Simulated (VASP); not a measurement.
# AgBr (Fm-3m) in VASP: notebook

The runs below take AgBr through single point, with LDA.

Program: VASP 6.6.1. These are calculated values, not measurements. Logs are shortened: lines on timing, memory, paths and dates and some standing lists are left out, and cuts for length are marked.

## (1) The crystal as given

Symmetry: Fm-3m, No. 225, cubic system. Conventional cell: a = 5.289 Å, b = 5.289 Å, c = 5.289 Å, α = 90.00°, β = 90.00°, γ = 90.00°. Ag (site symmetry m-3m) is surrounded by 6 Br at 2.64 Å. Around Br (site symmetry m-3m) lie 6 Ag at 2.64 Å.

## (2) Single point, LDA

The input, INCAR:

```
SYSTEM = AgBr
ALGO     = Normal         ! electronic algorithm
EDIFF    = 1E-6           ! SCF threshold, eV
ENCUT    = 520            ! plane-wave cutoff, eV
ISIF     = 2              ! what is computed and relaxed
ISMEAR   = 0              ! smearing method
LASPH    = .True.         ! aspherical terms in the spheres
LCHARG   = .False.        ! write CHGCAR
LREAL    = .False.        ! projectors in reciprocal space
LWAVE    = .False.        ! write WAVECAR
NBANDS   = 16             ! bands
NELM     = 80             ! most SCF steps
PREC     = Accurate       ! precision mode
SIGMA    = 0.01           ! smearing width, eV
```

The input, KPOINTS:

```
k-points
0
Gamma
  10 10 10
  0 0 0
```

The input, POSCAR:

```
AgBr
1.0
    0.0000000000      2.6446816254      2.6446816254
    2.6446816254      0.0000000000      2.6446816254
    2.6446816254      2.6446816254      0.0000000000
Ag Br
1 1
Direct
    0.0000000000      0.0000000000      0.0000000000
    0.5000000000      0.5000000000      0.5000000000
```

Potentials or basis: VASP PAW LDA potentials, release 64 (Ag, Br).

On the command line:

```bash
$ cat potpaw_LDA.64/Ag/POTCAR potpaw_LDA.64/Br/POTCAR > POTCAR
$ mpirun -np 1 vasp_std > vasp.out
```

OUTCAR:

```text
SYSTEM = AgBr
   EDIFF = 1E-6
   ENCUT = 520
   ISIF = 2
   ISMEAR = 0
   LASPH = .True.
   LREAL = .False.
   NELM = 80
   PREC = Accurate

 ion  position               nearest neighbor table
   1  0.000  0.000  0.000-   2 2.64   2 2.64   2 2.64   2 2.64   2 2.64   2 2.64
   2  0.500  0.500  0.500-   1 2.64   1 2.64   1 2.64   1 2.64   1 2.64   1 2.64

  LATTYP: Found a face centered cubic cell.
 ALAT       =     5.2893632508

  Lattice vectors:

 A1 = (   0.0000000000,   2.6446816254,   2.6446816254)
 A2 = (   2.6446816254,   0.0000000000,   2.6446816254)
 A3 = (   2.6446816254,   2.6446816254,   0.0000000000)

Analysis of symmetry for initial positions (statically):
=====================================================================
 Subroutine PRICEL returns:
 Original cell was already a primitive cell.

 Routine SETGRP: Setting up the symmetry group for a
 face centered cubic supercell.

 Subroutine GETGRP returns: Found 48 space group operations
 (whereof 48 operations were pure point group operations)
 out of a pool of 48 trial point group operations.

The static configuration has the point symmetry O_h .

Analysis of symmetry for dynamics (positions and initial velocities):
=====================================================================
 Subroutine PRICEL returns:
 Original cell was already a primitive cell.

 Routine SETGRP: Setting up the symmetry group for a
 face centered cubic supercell.

 Subroutine GETGRP returns: Found 48 space group operations
 (whereof 48 operations were pure point group operations)
 out of a pool of 48 trial point group operations.

The dynamic configuration has the point symmetry O_h .

 Subroutine INISYM returns: Found 48 space group operations
 (whereof 48 operations are pure point group operations),
 and found     1 'primitive' translations

----------------------------------------------------------------------------------------

                                     Primitive cell

  volume of cell :      36.9956

  direct lattice vectors                    reciprocal lattice vectors
     0.000000000  2.644681625  2.644681625    -0.189058674  0.189058674  0.189058674
     2.644681625  0.000000000  2.644681625     0.189058674 -0.189058674  0.189058674
     2.644681625  2.644681625  0.000000000     0.189058674  0.189058674 -0.189058674

  length of vectors
     3.740144623  3.740144623  3.740144623     0.327459228  0.327459228  0.327459228

  position of ions in fractional coordinates (direct lattice)
     0.000000000  0.000000000  0.000000000
     0.500000000  0.500000000  0.500000000

  ion indices of the primitive-cell ions
   primitive index   ion index
                 1           1
                 2           2

----------------------------------------------------------------------------------------

 KPOINTS: k-points

Automatic generation of k-mesh.
 Grid dimensions read from file:
 generate k-points for:   10   10   10

 Generating k-lattice:

  Cartesian coordinates                     Fractional coordinates (reciprocal lattice)
    -0.018905867  0.018905867  0.018905867     0.100000000  0.000000000  0.000000000
     0.018905867 -0.018905867  0.018905867     0.000000000  0.100000000  0.000000000
     0.018905867  0.018905867 -0.018905867     0.000000000  0.000000000  0.100000000

  Length of vectors
     0.032745923  0.032745923  0.032745923

  Shift w.r.t. Gamma in fractional coordinates (k-lattice)
     0.000000000  0.000000000  0.000000000

 Subroutine IBZKPT returns following result:
 ===========================================

 Found     47 irreducible k-points:

 Following reciprocal coordinates:
            Coordinates               Weight
  0.000000  0.000000  0.000000      1.000000
  0.100000  0.000000  0.000000      8.000000
  0.200000  0.000000  0.000000      8.000000
  0.300000  0.000000  0.000000      8.000000
  0.400000  0.000000  0.000000      8.000000
  0.500000  0.000000  0.000000      4.000000
[... 16 lines left out ...]
  0.300000  0.300000  0.000000      6.000000
  0.400000  0.300000  0.000000     24.000000
 [... further k-points ...]
   k-points           NKPTS =     47   k-points in BZ     NKDIM =     47   number of bands    NBANDS=     16
   number of dos      NEDOS =    301   number of ions     NIONS =      2
   total plane-waves  NPLWV =  21952
   dimension x,y,z NGX =    28 NGY =   28 NGZ =   28
   dimension x,y,z NGXF=    56 NGYF=   56 NGZF=   56
   ions per type =               1   1
   NGX,Y,Z   is equivalent  to a cutoff of  12.45, 12.45, 12.45 a.u.
   NGXF,Y,Z  is equivalent  to a cutoff of  24.89, 24.89, 24.89 a.u.
 SYSTEM =  AgBr
   PREC   = accura    normal or accurate (medium, high low for compatibility)
   ISTART =      0    job   : 0-new  1-cont  2-samecut
   ICHARG =      2    charge: 1-file 2-atom 10-const
   ISPIN  =      1    spin polarized calculation?
   LNONCOLLINEAR =      F non collinear calculations
   LSORBIT =      F    spin-orbit coupling
   LASPH  =      T    aspherical Exc in radial PAW
   ENCUT  =  520.0 eV  38.22 Ry    6.18 a.u.   6.95  6.95  6.95*2*pi/ulx,y,z
   NELM   =     80;   NELMIN=  2; NELMDL= -5     # of ELM steps
   EDIFF  = 0.1E-05   stopping-criterion for ELM
   LREAL  =      F    real-space projection
   EDIFFG = 0.1E-04   stopping-criterion for IOM
   NSW    =      0    number of steps for IOM
   IBRION =     -1    ionic relax: 0-MD 1-quasi-New 2-CG
   NFREE  =      0    steps in history (QN), initial steepest desc. (CG)
   ISIF   =      2    stress and relaxation
   ISYM   =      2    0-nonsym 1-usesym 2-fastsym
   POTIM  = 0.5000    time-step for ionic-motion
   TEBEG  =    0.0;   TEEND  =   0.0 temperature during run
   PSTRESS=    0.0 pullay stress
   NELECT =      18.0000    total number of electrons
   NUPDOWN=      -1.0000    fix difference up-down
   EMIN   =  10.00;   EMAX   =-10.00  energy-range for DOS
   EFERMI =   0.00;   METHOD = LEGACY
   ISMEAR =     0;   SIGMA  =   0.01  broadening in eV -4-tet -1-fermi 0-gaus
   EFERMI_NEDOS =   21; number of points for ismear=-14 and -15
   IALGO  =     38    algorithm
   IMIX   =      4    mixing-type and parameters
     AMIX     =   0.40;   BMIX     =  1.00
     AMIX_MAG =   1.60;   BMIX_MAG =  1.00
  volume/ion in A,a.u.               =      18.50       124.83
  Fermi-wavevector in a.u.,A,eV,Ry     =   1.287604  2.433218 22.557421  1.657924
  Thomas-Fermi vector in A             =   2.419608
   LORBIT       =      0    0 simple, 1 ext, 2 COOP (PROOUT), +10 PAW based schemes
   GGA     = CA    functional components
   LHFCALC =     F    Hartree Fock is set to
   AEXX    =    0.0000 exact exchange contribution
   IVDW    =     0    specifies the selected vdW correction
   LEPSILON=     F    determine dielectric tensor
   LRPA    =     F    only Hartree local field effects (RPA)
 non-spin polarized calculation
 Gauss-broadening in eV      SIGMA  =   0.01
  energy-cutoff  :      520.00
  volume of cell :       37.00
 maximum number of plane-waves:      1010
   NGX = 13   NGY = 13   NGZ = 13

 number of electron      17.9999997 magnetization

 Free energy of the ion-electron system (eV)
  ---------------------------------------------------
  ext. energy  EPLUGINS =         0.00000000
  ---------------------------------------------------
  free energy    TOTEN  =        -6.13351213 eV

  energy without entropy =       -6.13351213  energy(sigma->0) =       -6.13351213

 E-fermi :   7.0814     XC(G=0): -11.5180

 val. band max:        7.0346906941   @ k =   0.5000   0.0000   0.0000
 cond. band min:       7.5878463988   @ k =   0.0000   0.0000   0.0000
 fundamental gap:      0.5531557047
 Fermi energy:         7.0814470242

 k-point     1 :       0.0000    0.0000    0.0000
  band No.  band energies     occupation
      1      -9.9832      2.00000
      2       2.7838      2.00000
      3       2.7838      2.00000
      4       2.7838      2.00000
      5       2.8016      2.00000
      6       2.8016      2.00000
[... 8 lines left out ...]
     15      19.5974      0.00000
     16      19.5974      0.00000

 k-point     2 :       0.1000    0.0000    0.0000
  band No.  band energies     occupation
      1      -9.9082      2.00000
      2       2.4085      2.00000
      3       2.4085      2.00000
      4       2.4900      2.00000
      5       2.8359      2.00000
      6       2.8359      2.00000
[... 8 lines left out ...]
     15      18.4928      0.00000
     16      18.4928      0.00000

 k-point     3 :       0.2000    0.0000    0.0000
  band No.  band energies     occupation
      1      -9.7015      2.00000
      2       1.5089      2.00000
      3       1.8117      2.00000
      4       1.8117      2.00000
      5       2.9705      2.00000
      6       2.9705      2.00000
[... 8 lines left out ...]
     15      18.2511      0.00000
     16      18.3361      0.00000

 k-point     4 :       0.3000    0.0000    0.0000
  band No.  band energies     occupation
      1      -9.4215      2.00000
      2       0.4074      2.00000
      3       1.3256      2.00000
      4       1.3256      2.00000
      5       3.1454      2.00000
      6       3.1454      2.00000
[... 8 lines left out ...]
     15      18.8550      0.00000
     16      18.8550      0.00000
[... 324 lines left out ...]
 k-point    22 :      -0.2000    0.2000    0.0000
  band No.  band energies     occupation
      1      -9.3559      2.00000
      2       0.3384      2.00000
      3       1.1574      2.00000
      4       1.6987      2.00000
      5       3.0730      2.00000
      6       3.2625      2.00000
[... 8 lines left out ...]
     15      20.9038      0.00000
     16      21.1371      0.00000

 k-point    23 :       0.3000    0.3000    0.0000
  band No.  band energies     occupation
      1      -9.3446      2.00000
      2       0.3197      2.00000
      3       2.4317      2.00000
      4       2.4492      2.00000
      5       2.4492      2.00000
      6       2.9870      2.00000
[... 8 lines left out ...]
     15      21.7012      0.00000
     16      23.7603      0.00000

 k-point    24 :       0.4000    0.3000    0.0000
  band No.  band energies     occupation
      1      -9.2008      2.00000
      2       0.2802      2.00000
      3       1.9071      2.00000
      4       2.1107      2.00000
      5       2.7209      2.00000
      6       3.2786      2.00000
[... 8 lines left out ...]
     15      22.0947      0.00000
     16      23.2713      0.00000

 [... further k-points ...]

------------------------ aborting loop because EDIFF is reached ----------------------------------------

  FORCE on cell =-STRESS in cart. coord.  units (eV):
  Direction    XX          YY          ZZ          XY          YZ          ZX
  --------------------------------------------------------------------------------------
  -------------------------------------------------------------------------------------
  Total        3.6919334      3.6919334      3.6919334      0.0000000      0.0000000     -0.0000000
  in kB      159.8874059    159.8874059    159.8874059      0.0000000      0.0000000     -0.0000000
  external PRESSURE =     159.8874059 kB  Pullay stress =       0.0000000 kB

 VOLUME and BASIS-vectors are now :
 -----------------------------------------------------------------------------
  energy-cutoff  :      520.00
  volume of cell :       37.00
      direct lattice vectors                 reciprocal lattice vectors
     0.000000000  2.644681625  2.644681625    -0.189058674  0.189058674  0.189058674
     2.644681625  0.000000000  2.644681625     0.189058674 -0.189058674  0.189058674
     2.644681625  2.644681625  0.000000000     0.189058674  0.189058674 -0.189058674

 POSITION                                       TOTAL-FORCE (eV/Angst)
 -----------------------------------------------------------------------------------
      0.00000      0.00000      0.00000         0.000000      0.000000      0.000000
      2.64468      2.64468      2.64468        -0.000000     -0.000000     -0.000000
 -----------------------------------------------------------------------------------
    total drift:                                0.000000      0.000000      0.000000

  FREE ENERGIE OF THE ION-ELECTRON SYSTEM (eV)
  ---------------------------------------------------
  free  energy   TOTEN  =        -6.1335121308 eV

  energy  without entropy=       -6.1335121308  energy(sigma->0) =       -6.13351213
```

Run time: 17 s. Hardware: 1 thread of Intel Xeon Platinum 8259CL at 2.50GHz (Skylake/Cascade Lake), shared host; peak memory 0.16 GiB.

What came out:

| Quantity | Value |
| --- | --- |
| Free energy | -6.1335 eV |
| Pressure | 16.0 GPa |
| Band gap on the k mesh | 0.55 eV, indirect (least direct gap 2.69 eV) |

Caveat: so large a pressure means that the cell lies far from this level's equilibrium, or that cutoff or potentials fall short. A k mesh can miss the band edges.

## (3) Single point, LDA

This run uses another cell than the first one, of 20.46 Å³/atom, 1.106 times its volume.

The input, INCAR:

```
SYSTEM = AgBr
  ALGO = Normal
  EDIFF = 1E-6
  ENCUT = 520
  ISIF = 2
  ISMEAR = 0
  LASPH = .True.
  LCHARG = .False.
  LREAL = .False.
  LWAVE = .False.
  NBANDS = 16
  NELM = 100
  PREC = Accurate
  SIGMA = 0.01
```

KPOINTS is that of step 2.

The input, POSCAR:

```
AgBr
1.0
    0.0000000000      2.7349100081      2.7349100081
    2.7349100081      0.0000000000      2.7349100081
    2.7349100081      2.7349100081      0.0000000000
Ag Br
1 1
Direct
    0.0000000000      0.0000000000      0.0000000000
    0.5000000000      0.5000000000      0.5000000000
```

Potentials or basis: VASP PAW LDA potentials, release 64 (Ag, Br).

On the command line:

```bash
$ cat potpaw_LDA.64/Ag/POTCAR potpaw_LDA.64/Br/POTCAR > POTCAR
$ mpirun -np 1 vasp_std > vasp.out
```

OUTCAR:

```text
SYSTEM = AgBr
   EDIFF = 1E-6
   ENCUT = 520
   ISIF = 2
   ISMEAR = 0
   LASPH = .True.
   LREAL = .False.
   NELM = 100
   PREC = Accurate

 ion  position               nearest neighbor table
   1  0.000  0.000  0.000-   2 2.73   2 2.73   2 2.73   2 2.73   2 2.73   2 2.73
   2  0.500  0.500  0.500-   1 2.73   1 2.73   1 2.73   1 2.73   1 2.73   1 2.73

  LATTYP: Found a face centered cubic cell.
 ALAT       =     5.4698200162

  Lattice vectors:

 A1 = (   0.0000000000,   2.7349100081,   2.7349100081)
 A2 = (   2.7349100081,   0.0000000000,   2.7349100081)
[... 628 lines left out ...]
      5       1.8033      2.00000
      6       2.2597      2.00000
[... 8 lines left out ...]
     15      20.2264      0.00000
     16      21.2200      0.00000

 [... further k-points ...]
[... 5 lines left out ...]
  --------------------------------------------------------------------------------------
  -------------------------------------------------------------------------------------
  Total        1.2096392      1.2096392      1.2096392      0.0000000      0.0000000      0.0000000
  in kB       47.3704286     47.3704286     47.3704286      0.0000000      0.0000000      0.0000000
  external PRESSURE =      47.3704286 kB  Pullay stress =       0.0000000 kB

 VOLUME and BASIS-vectors are now :
 -----------------------------------------------------------------------------
  energy-cutoff  :      520.00
  volume of cell :       40.91
      direct lattice vectors                 reciprocal lattice vectors
     0.000000000  2.734910008  2.734910008    -0.182821372  0.182821372  0.182821372
     2.734910008  0.000000000  2.734910008     0.182821372 -0.182821372  0.182821372
     2.734910008  2.734910008  0.000000000     0.182821372  0.182821372 -0.182821372

 POSITION                                       TOTAL-FORCE (eV/Angst)
 -----------------------------------------------------------------------------------
      0.00000      0.00000      0.00000        -0.000000     -0.000000     -0.000000
      2.73491      2.73491      2.73491         0.000000      0.000000      0.000000
 -----------------------------------------------------------------------------------
    total drift:                               -0.000000      0.000000      0.000000

  FREE ENERGIE OF THE ION-ELECTRON SYSTEM (eV)
  ---------------------------------------------------
  free  energy   TOTEN  =        -6.3747205743 eV

  energy  without entropy=       -6.3747205743  energy(sigma->0) =       -6.37472057
```

stdout:

```text
POSCAR found type information on POSCAR AgBr
 POSCAR found :  2 types and       2 ions
 scaLAPACK will be used
 LDA part: xc-table for (Slater(with rela. corr.)+CA(PZ))
 , standard interpolation
 POSCAR, INCAR and KPOINTS ok, starting setup
 FFT: planning ... GRIDC
 FFT: planning ... GRID_SOFT
 FFT: planning ... GRID
 WAVECAR not read
 entering main loop
```

Run time: 22 s. Hardware: 1 thread of Intel Xeon Platinum 8259CL at 2.50GHz (Skylake/Cascade Lake), shared host; peak memory 0.16 GiB.

What came out:

```
Free energy            : -6.3747 eV
Pressure               : 4.7 GPa
Band gap on the k mesh : 0.45 eV, indirect (least direct gap 2.94 eV)
```
